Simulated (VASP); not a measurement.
# Al16BN15 (a cell with a defect) in VASP: further runs

Al16BN15 (a cell with a defect) is run at these levels: PBE, r2SCAN; tasks: single point.

Everything below comes from runs of VASP 6.6.1. Logs are shortened: lines on timing, memory, paths and dates and some standing lists are left out, and cuts for length are marked.

### 1 The cell of the first run

The cell holds a defect, 32 atoms: a = 6.260 Å, b = 6.260 Å, c = 10.035 Å, α = 90.00°, β = 90.00°, γ = 120.00°.

### 2 Single point, PBE

INCAR reads:

```
SYSTEM = Al16BN15
PREC     = Accurate       ! precision mode
ENCUT    = 520            ! plane-wave cutoff, eV
EDIFF    = 1E-6           ! SCF threshold, eV
ISMEAR   = 0              ! smearing method
SIGMA    = 0.01           ! smearing width, eV
LREAL    = Auto         
LASPH    = .True.         ! aspherical terms in the spheres
NELM     = 100            ! most SCF steps
ALGO     = Normal         ! electronic algorithm
ISIF     = 2              ! what is computed and relaxed
LWAVE    = .False.        ! write WAVECAR
LCHARG   = .False.        ! write CHGCAR
GGA      = PE             ! functional
NBANDS   = 85             ! bands
NELECT   = 128.0
```

KPOINTS reads:

```
Automatic mesh
0
Gamma
  1 1 1
  0.25 0.25 0.25
```

POSCAR reads:

```
Al16BN15
1.0
    6.2595139092      0.0000000618      0.0000000000
   -3.1297570081      5.4208980298      0.0000000000
    0.0000000000      0.0000000000     10.0348065900
Al N B
16 15 1
Direct
    0.3352000477      0.1657072117      0.2532892101
    0.1668961786      0.3339913431      0.4972875322
    0.3328138551      0.1679565152      0.7520796772
    0.1665666966      0.3343157339      1.0041554322
    0.3354027946      0.6714137999      0.2524966570
    0.1687465542      0.8357979548      0.5024839916
    0.3325993240      0.6669430718      0.7524531019
    0.1629649366      0.8326903091      0.9962719337
    0.8294437756      0.1655733632      0.2524210214
    0.6652500906      0.3322557590      0.5024571507
    0.8339497258      0.1683853055      0.7525290842
    0.6679911318      0.3378930845      0.9962820629
    0.8329796230      0.6678772215      0.2544724414
    0.6634366571      0.8375080317      0.5022762004
    0.8326510216      0.6682710728      0.7272801017
    0.6674884003      0.8333871594      0.9965106508
    0.3330320333      0.1680958374      0.4416246716
    0.1679348805      0.3330203199      0.1924750480
    0.3299963058      0.1705464981      0.9405110507
    0.1674247414      0.3332332478      0.6903879111
    0.3326048318      0.6718325414      0.4408111708
    0.1717741764      0.8349271642      0.1828967523
    0.3294916112      0.6645984814      0.9408972591
    0.1789022512      0.8389176740      0.6977311465
    0.8290621860      0.1682914537      0.4407185593
    0.6659664604      0.3293518216      0.1828948945
    0.8361448874      0.1714661588      0.9410178293
    0.6618822685      0.3219303859      0.6977834386
    0.6657822647      0.8349479910      0.1831587275
    0.8313486418      0.6694670956      0.9321674057
    0.6613948675      0.8397237969      0.6973937347
    0.8312953900      0.6697541407      0.4485146955
```

Potentials or basis: VASP PAW PBE potentials, release 64 (Al, N, B).

Launch:

```console
> cat potpaw_PBE.64/Al/POTCAR potpaw_PBE.64/N/POTCAR potpaw_PBE.64/B/POTCAR > POTCAR
> mpirun -np 1 vasp_std > vasp.out
```

OUTCAR:

```text
SYSTEM = Al16BN15
   PREC = Accurate
   ENCUT = 520
   EDIFF = 1E-6
   ISMEAR = 0
   LREAL = Auto
   LASPH = .True.
   NELM = 100
   ISIF = 2
   GGA = PE
   NELECT = 128.0

 ion  position               nearest neighbor table
   1  0.335  0.166  0.253-  17 1.89  18 1.91  26 1.93  22 1.93   2 3.05   6 3.07  10 3.07   9 3.09
                             5 3.09   4 3.10  13 3.13  13 3.13  12 3.15   8 3.15   5 3.16   9 3.17
   2  0.167  0.334  0.497-  17 1.88  21 1.92  25 1.92  20 1.94   1 3.05   5 3.06   9 3.06   6 3.12
                            10 3.13   3 3.13  14 3.13  14 3.13   7 3.13  11 3.13  10 3.14   6 3.14
   3  0.333  0.168  0.752-  28 1.87  24 1.87  19 1.89  20 1.90  12 3.05   8 3.05   6 3.08  10 3.09
                             4 3.11  11 3.12   7 3.12   2 3.13   7 3.14  11 3.14  15 3.14  15 3.14
   4  0.167  0.334  0.004-  19 1.89  18 1.89  23 1.90  27 1.90   9 3.09   5 3.09   1 3.10  11 3.10
                             7 3.10   3 3.11  12 3.13   8 3.13  16 3.13  16 3.13   8 3.13  12 3.13
   5  0.335  0.671  0.252-  21 1.89  22 1.91  29 1.92  18 1.93   2 3.06  14 3.07   6 3.08   4 3.09
                             9 3.09   1 3.09  13 3.13  13 3.13  16 3.14   8 3.14   1 3.16   9 3.17
   6  0.169  0.836  0.502-  21 1.88  17 1.90  32 1.91  24 1.96  15 2.90   1 3.07  13 3.08   5 3.08
                             3 3.08   7 3.09  14 3.09  10 3.11   2 3.12   2 3.14  10 3.15  14 3.17
   7  0.333  0.667  0.752-  24 1.85  31 1.87  23 1.89  20 1.91   8 3.05  16 3.05  14 3.09   6 3.09
                             4 3.10  11 3.12   3 3.12   2 3.13   3 3.14  15 3.14  11 3.14  15 3.14
   8  0.163  0.833  0.996-  22 1.87  23 1.90  30 1.91  19 1.92   7 3.05   3 3.05  12 3.10  16 3.10
                             4 3.13   4 3.13   5 3.14   1 3.15  13 3.15  16 3.16  12 3.16  15 3.24
   9  0.829  0.166  0.252-  25 1.89  26 1.91  29 1.92  18 1.93   2 3.06  14 3.07  10 3.08   4 3.09
[... 17 lines left out ...]
  19  0.330  0.171  0.941-   4 1.89   3 1.89   8 1.92  12 1.92
  20  0.167  0.333  0.690-   3 1.90  11 1.91   7 1.91   2 1.94
  21  0.333  0.672  0.441-   6 1.88   5 1.89  14 1.90   2 1.92
  22  0.172  0.835  0.183-   8 1.87   5 1.91   1 1.93  13 1.97
[... 8 lines left out ...]
  31  0.661  0.840  0.697-  11 1.87   7 1.87  15 1.88  14 1.96
  32  0.831  0.670  0.449-  14 1.90   6 1.91  10 1.91  13 1.95

  LATTYP: Found a hexagonal cell.
 ALAT       =     6.2595139092
 C/A-ratio  =     1.6031287310

  Lattice vectors:

 A1 = (   6.2595139092,   0.0000000618,   0.0000000000)
 A2 = (  -3.1297570081,   5.4208980298,   0.0000000000)
 A3 = (   0.0000000000,   0.0000000000,  10.0348065900)

Analysis of symmetry for initial positions (statically):
=====================================================================
 Subroutine PRICEL returns:
 Original cell was already a primitive cell.

 Routine SETGRP: Setting up the symmetry group for a
 hexagonal supercell.

 Subroutine GETGRP returns: Found  1 space group operations
 (whereof  1 operations were pure point group operations)
 out of a pool of 24 trial point group operations.

The static configuration has the point symmetry C_1 .

Analysis of symmetry for dynamics (positions and initial velocities):
=====================================================================
 Subroutine PRICEL returns:
 Original cell was already a primitive cell.

 Routine SETGRP: Setting up the symmetry group for a
 hexagonal supercell.

 Subroutine GETGRP returns: Found  1 space group operations
 (whereof  1 operations were pure point group operations)
 out of a pool of 24 trial point group operations.

The dynamic configuration has the point symmetry C_1 .

 Subroutine INISYM returns: Found  1 space group operations
 (whereof  1 operations are pure point group operations),
 and found     1 'primitive' translations

----------------------------------------------------------------------------------------

                                     Primitive cell

  volume of cell :     340.5029

  direct lattice vectors                    reciprocal lattice vectors
     6.259513909  0.000000062  0.000000000     0.159756813  0.092235641  0.000000000
    -3.129757008  5.420898030  0.000000000    -0.000000002  0.184471279  0.000000000
     0.000000000  0.000000000 10.034806590     0.000000000  0.000000000  0.099653141

  length of vectors
     6.259513909  6.259513909 10.034806590     0.184471279  0.184471279  0.099653141

  position of ions in fractional coordinates (direct lattice)
     0.335200048  0.165707212  0.253289210
     0.166896179  0.333991343  0.497287532
     0.332813855  0.167956515  0.752079677
     0.166566697  0.334315734  0.004155432
     0.335402795  0.671413800  0.252496657
     0.168746554  0.835797955  0.502483992
[... 24 lines left out ...]
     0.661394868  0.839723797  0.697393735
     0.831295390  0.669754141  0.448514696

  ion indices of the primitive-cell ions
   primitive index   ion index
                 1           1
                 2           2
                 3           3
                 4           4
                 5           5
                 6           6
[... 24 lines left out ...]
                31          31
                32          32

----------------------------------------------------------------------------------------

 KPOINTS: Automatic mesh

Automatic generation of k-mesh.
 Grid dimensions read from file:
 generate k-points for:    1    1    1

 Generating k-lattice:

  Cartesian coordinates                     Fractional coordinates (reciprocal lattice)
     0.159756813  0.092235641  0.000000000     1.000000000 -0.000000000  0.000000000
    -0.000000002  0.184471279  0.000000000     0.000000000  1.000000000  0.000000000
     0.000000000  0.000000000  0.099653141     0.000000000  0.000000000  1.000000000

  Length of vectors
     0.184471279  0.184471279  0.099653141

  Shift w.r.t. Gamma in fractional coordinates (k-lattice)
     0.250000000  0.250000000  0.250000000

 Subroutine IBZKPT returns following result:
 ===========================================

 Found      6 irreducible k-points:

 Following reciprocal coordinates:
            Coordinates               Weight
  0.250000  0.250000  0.250000      2.000000
 -0.250000  0.500000  0.250000      2.000000
  0.500000  0.250000  0.250000      2.000000
 -0.250000 -0.250000  0.250000      2.000000
  0.250000  0.500000  0.250000      2.000000
  0.500000 -0.250000  0.250000      2.000000
   k-points           NKPTS =      6   k-points in BZ     NKDIM =      6   number of bands    NBANDS=     85
   number of dos      NEDOS =    301   number of ions     NIONS =     32
   total plane-waves  NPLWV = 184320
   dimension x,y,z NGX =    48 NGY =   48 NGZ =   80
   dimension x,y,z NGXF=    96 NGYF=   96 NGZF=  160
   ions per type =              16  15   1
   NGX,Y,Z   is equivalent  to a cutoff of  12.75, 12.75, 13.25 a.u.
   NGXF,Y,Z  is equivalent  to a cutoff of  25.50, 25.50, 26.51 a.u.
 SYSTEM =  Al16BN15
   PREC   = accura    normal or accurate (medium, high low for compatibility)
   ISTART =      0    job   : 0-new  1-cont  2-samecut
   ICHARG =      2    charge: 1-file 2-atom 10-const
   ISPIN  =      1    spin polarized calculation?
   LNONCOLLINEAR =      F non collinear calculations
   LSORBIT =      F    spin-orbit coupling
   LASPH  =      T    aspherical Exc in radial PAW
   ENCUT  =  520.0 eV  38.22 Ry    6.18 a.u.  11.64 11.64 18.66*2*pi/ulx,y,z
   NELM   =    100;   NELMIN=  2; NELMDL= -5     # of ELM steps
   EDIFF  = 0.1E-05   stopping-criterion for ELM
   LREAL  =      T    real-space projection
   EDIFFG = 0.1E-04   stopping-criterion for IOM
   NSW    =      0    number of steps for IOM
   IBRION =     -1    ionic relax: 0-MD 1-quasi-New 2-CG
   NFREE  =      0    steps in history (QN), initial steepest desc. (CG)
   ISIF   =      2    stress and relaxation
   ISYM   =      2    0-nonsym 1-usesym 2-fastsym
   POTIM  = 0.5000    time-step for ionic-motion
   TEBEG  =    0.0;   TEEND  =   0.0 temperature during run
   PSTRESS=    0.0 pullay stress
   NELECT =     128.0000    total number of electrons
   NUPDOWN=      -1.0000    fix difference up-down
   EMIN   =  10.00;   EMAX   =-10.00  energy-range for DOS
   EFERMI =   0.00;   METHOD = LEGACY
   ISMEAR =     0;   SIGMA  =   0.01  broadening in eV -4-tet -1-fermi 0-gaus
   EFERMI_NEDOS =   21; number of points for ismear=-14 and -15
   IALGO  =     38    algorithm
   IMIX   =      4    mixing-type and parameters
     AMIX     =   0.40;   BMIX     =  1.00
     AMIX_MAG =   1.60;   BMIX_MAG =  1.00
  volume/ion in A,a.u.               =      10.64        71.81
  Fermi-wavevector in a.u.,A,eV,Ry     =   1.181511  2.232733 18.993310  1.395969
  Thomas-Fermi vector in A             =   2.317783
   LORBIT       =      0    0 simple, 1 ext, 2 COOP (PROOUT), +10 PAW based schemes
   GGA     = PE    functional components
   LHFCALC =     F    Hartree Fock is set to
   AEXX    =    0.0000 exact exchange contribution
   IVDW    =     0    specifies the selected vdW correction
   LEPSILON=     F    determine dielectric tensor
   LRPA    =     F    only Hartree local field effects (RPA)
 non-spin polarized calculation
 Gauss-broadening in eV      SIGMA  =   0.01
  energy-cutoff  :      520.00
  volume of cell :      340.50
 maximum number of plane-waves:      9148
 NGX is ok and might be reduce to    48
   NGX = 23   NGY = 23   NGZ = 37

 number of electron     127.9999992 magnetization

 Free energy of the ion-electron system (eV)
  ---------------------------------------------------
  ext. energy  EPLUGINS =         0.00000000
  ---------------------------------------------------
  free energy    TOTEN  =      -216.86962937 eV

  energy without entropy =     -216.86962937  energy(sigma->0) =     -216.86962937

 E-fermi :   8.0299     XC(G=0): -10.9384

 val. band max:        7.9735677236   @ k =   0.2500   0.5000   0.2500
 cond. band min:      11.1314987040   @ k =   0.5000  -0.2500   0.2500
 fundamental gap:      3.1579309804
 Fermi energy:         8.0298962557

 k-point     1 :       0.2500    0.2500    0.2500
  band No.  band energies     occupation
      1      -8.8085      2.00000
      2      -8.2633      2.00000
      3      -8.2190      2.00000
      4      -8.0526      2.00000
      5      -7.7460      2.00000
      6      -7.6277      2.00000
[... 463 lines left out ...]
     75      13.0843      0.00000
     76      13.1327      0.00000
 [bands above 76 left out]

------------------------ aborting loop because EDIFF is reached ----------------------------------------

  FORCE on cell =-STRESS in cart. coord.  units (eV):
  Direction    XX          YY          ZZ          XY          YZ          ZX
  --------------------------------------------------------------------------------------
  -------------------------------------------------------------------------------------
  Total       29.9074167     27.5990271     33.1156140     -1.9942462      0.1093054     -0.1892513
  in kB      140.7241483    129.8624224    155.8197627     -9.3835786      0.5143177     -0.8904890
  external PRESSURE =     142.1354445 kB  Pullay stress =       0.0000000 kB

 VOLUME and BASIS-vectors are now :
 -----------------------------------------------------------------------------
  energy-cutoff  :      520.00
  volume of cell :      340.50
      direct lattice vectors                 reciprocal lattice vectors
     6.259513909  0.000000062  0.000000000     0.159756813  0.092235641  0.000000000
    -3.129757008  5.420898030  0.000000000    -0.000000002  0.184471279  0.000000000
     0.000000000  0.000000000 10.034806590     0.000000000  0.000000000  0.099653141

 POSITION                                       TOTAL-FORCE (eV/Angst)
 -----------------------------------------------------------------------------------
      1.57957      0.89828      2.54171         0.123734     -0.071537     -0.054103
     -0.00062      1.81053      4.99018        -0.241985      0.137470      0.012200
      1.55759      0.91048      7.54697         0.123771     -0.070064      0.013648
     -0.00370      1.81229      0.04170        -0.105173      0.055971      0.001683
     -0.00190      3.63967      2.53376         0.078035     -0.063918      0.033762
     -1.55957      4.53078      5.04233        -0.096390      0.091445     -0.002751
[... 24 lines left out ...]
      1.51188      4.55206      6.99821        -0.206125      0.106772      0.066316
      3.10734      3.63067      4.50076         0.150482     -0.089722     -0.004059
 -----------------------------------------------------------------------------------
    total drift:                               -0.009472      0.010497      0.009070

  FREE ENERGIE OF THE ION-ELECTRON SYSTEM (eV)
  ---------------------------------------------------
  free  energy   TOTEN  =      -216.8696293681 eV

  energy  without entropy=     -216.8696293681  energy(sigma->0) =     -216.86962937
```

Run time: 6.4 min. Hardware: 1 thread of Intel Xeon Platinum 8259CL at 2.50GHz (Skylake/Cascade Lake), shared host; peak memory 0.48 GiB.

Results:

```
Free energy   : -216.8696 eV
Largest force : 0.308 eV/Å
```

Forces in eV/Å, atoms in the order of the input:
```
Al   0.124 -0.072 -0.054
Al  -0.242  0.137  0.012
Al   0.124 -0.070  0.014
Al  -0.105  0.056  0.002
Al   0.078 -0.064  0.034
Al  -0.096  0.091 -0.003
Al   0.144 -0.066 -0.005
Al  -0.126  0.083  0.008
Al   0.101 -0.042  0.033
Al  -0.130  0.036  0.002
Al   0.126 -0.093  0.001
Al  -0.138  0.066  0.005
Al   0.131 -0.069 -0.006
Al  -0.097  0.058  0.025
Al   0.147 -0.090 -0.001
Al  -0.100  0.060 -0.008
N    0.260 -0.158 -0.044
N   -0.152  0.083 -0.004
N    0.146 -0.073  0.017
N   -0.154  0.103 -0.005
N    0.156 -0.144  0.024
N   -0.170  0.116  0.026
N    0.179 -0.079 -0.013
N   -0.199  0.122 -0.042
N    0.204 -0.060  0.029
N   -0.180  0.075  0.026
N    0.169 -0.121 -0.023
N   -0.207  0.121 -0.050
N   -0.138  0.092 -0.059
N    0.203 -0.116 -0.002
N   -0.206  0.107  0.066
B    0.150 -0.090 -0.004
```

Caveat: the k points lie up to 1.16 Å⁻¹ apart; the cell carries a net charge on a neutralising background, which shifts energy and pressure; the cell is charged against a uniform background, so pressure and absolute levels hang on convention.

### 3 Single point, PBE

INCAR reads:

```
SYSTEM = Al16BN15
  PREC = Accurate
  ENCUT = 520
  EDIFF = 1E-6
  ISMEAR = 0
  SIGMA = 0.01
  LREAL = Auto
  LASPH = .True.
  NELM = 100
  ALGO = Normal
  ISIF = 2
  LWAVE = .False.
  LCHARG = .False.
  GGA = PE
  NBANDS = 85
  NELECT = 128.0
```

KPOINTS is that of step 2.

POSCAR, as its differences from that of step 2:

```diff
@@ -2,5 +2,5 @@
 1.0
-    6.2595139092      0.0000000618      0.0000000000
-   -3.1297570081      5.4208980298      0.0000000000
-    0.0000000000      0.0000000000     10.0348065900
+    6.2595139128      0.0000000578      0.0000000000
+   -3.1297570064      5.4208980350      0.0000000000
+    0.0000000000      0.0000000000     10.0348065929
 Al N B
```

Potentials or basis: VASP PAW PBE potentials, release 64 (Al, N, B).

Launch:

```console
> cat potpaw_PBE.64/Al/POTCAR potpaw_PBE.64/N/POTCAR potpaw_PBE.64/B/POTCAR > POTCAR
> mpirun -np 1 vasp_std > vasp.out
```

It took 7.1 min on 1 thread of Intel Xeon Platinum 8259CL at 2.50GHz (Skylake/Cascade Lake), shared host; peak memory 0.48 GiB.

It converged, with:

```
Free energy   : -216.8696 eV
Largest force : 0.308 eV/Å
```

Forces on the atoms (eV/Å):
```
Al   0.124 -0.072 -0.054
Al  -0.242  0.137  0.012
Al   0.124 -0.070  0.014
Al  -0.105  0.056  0.002
Al   0.078 -0.064  0.034
Al  -0.096  0.091 -0.003
Al   0.144 -0.066 -0.005
Al  -0.126  0.083  0.008
Al   0.101 -0.042  0.033
Al  -0.130  0.036  0.002
Al   0.126 -0.093  0.001
Al  -0.138  0.066  0.005
Al   0.131 -0.069 -0.006
Al  -0.097  0.058  0.025
Al   0.147 -0.090 -0.001
Al  -0.100  0.060 -0.008
N    0.260 -0.158 -0.044
N   -0.152  0.083 -0.004
N    0.146 -0.073  0.017
N   -0.154  0.103 -0.005
N    0.156 -0.144  0.024
N   -0.170  0.116  0.026
N    0.179 -0.079 -0.013
N   -0.199  0.122 -0.042
N    0.204 -0.060  0.029
N   -0.180  0.075  0.026
N    0.169 -0.121 -0.023
N   -0.207  0.121 -0.050
N   -0.138  0.092 -0.059
N    0.203 -0.116 -0.002
N   -0.206  0.107  0.066
B    0.150 -0.090 -0.004
```

Levels at points of the mesh, in eV from the Fermi level:
```csv
k point,band 60,band 61,band 62,band 63,band 64,band 65,band 66,band 67,band 68,band 69
"(0.25, 0.25, 0.25)",-2.83,-2.61,-0.60,-0.39,-0.06,3.15,3.73,3.86,3.94,4.12
```

Caveat: the k points lie up to 1.16 Å⁻¹ apart; the cell carries a net charge on a neutralising background, which shifts energy and pressure; the cell is charged against a uniform background, so pressure and absolute levels hang on convention.

(Continued in part 2 of 2.)
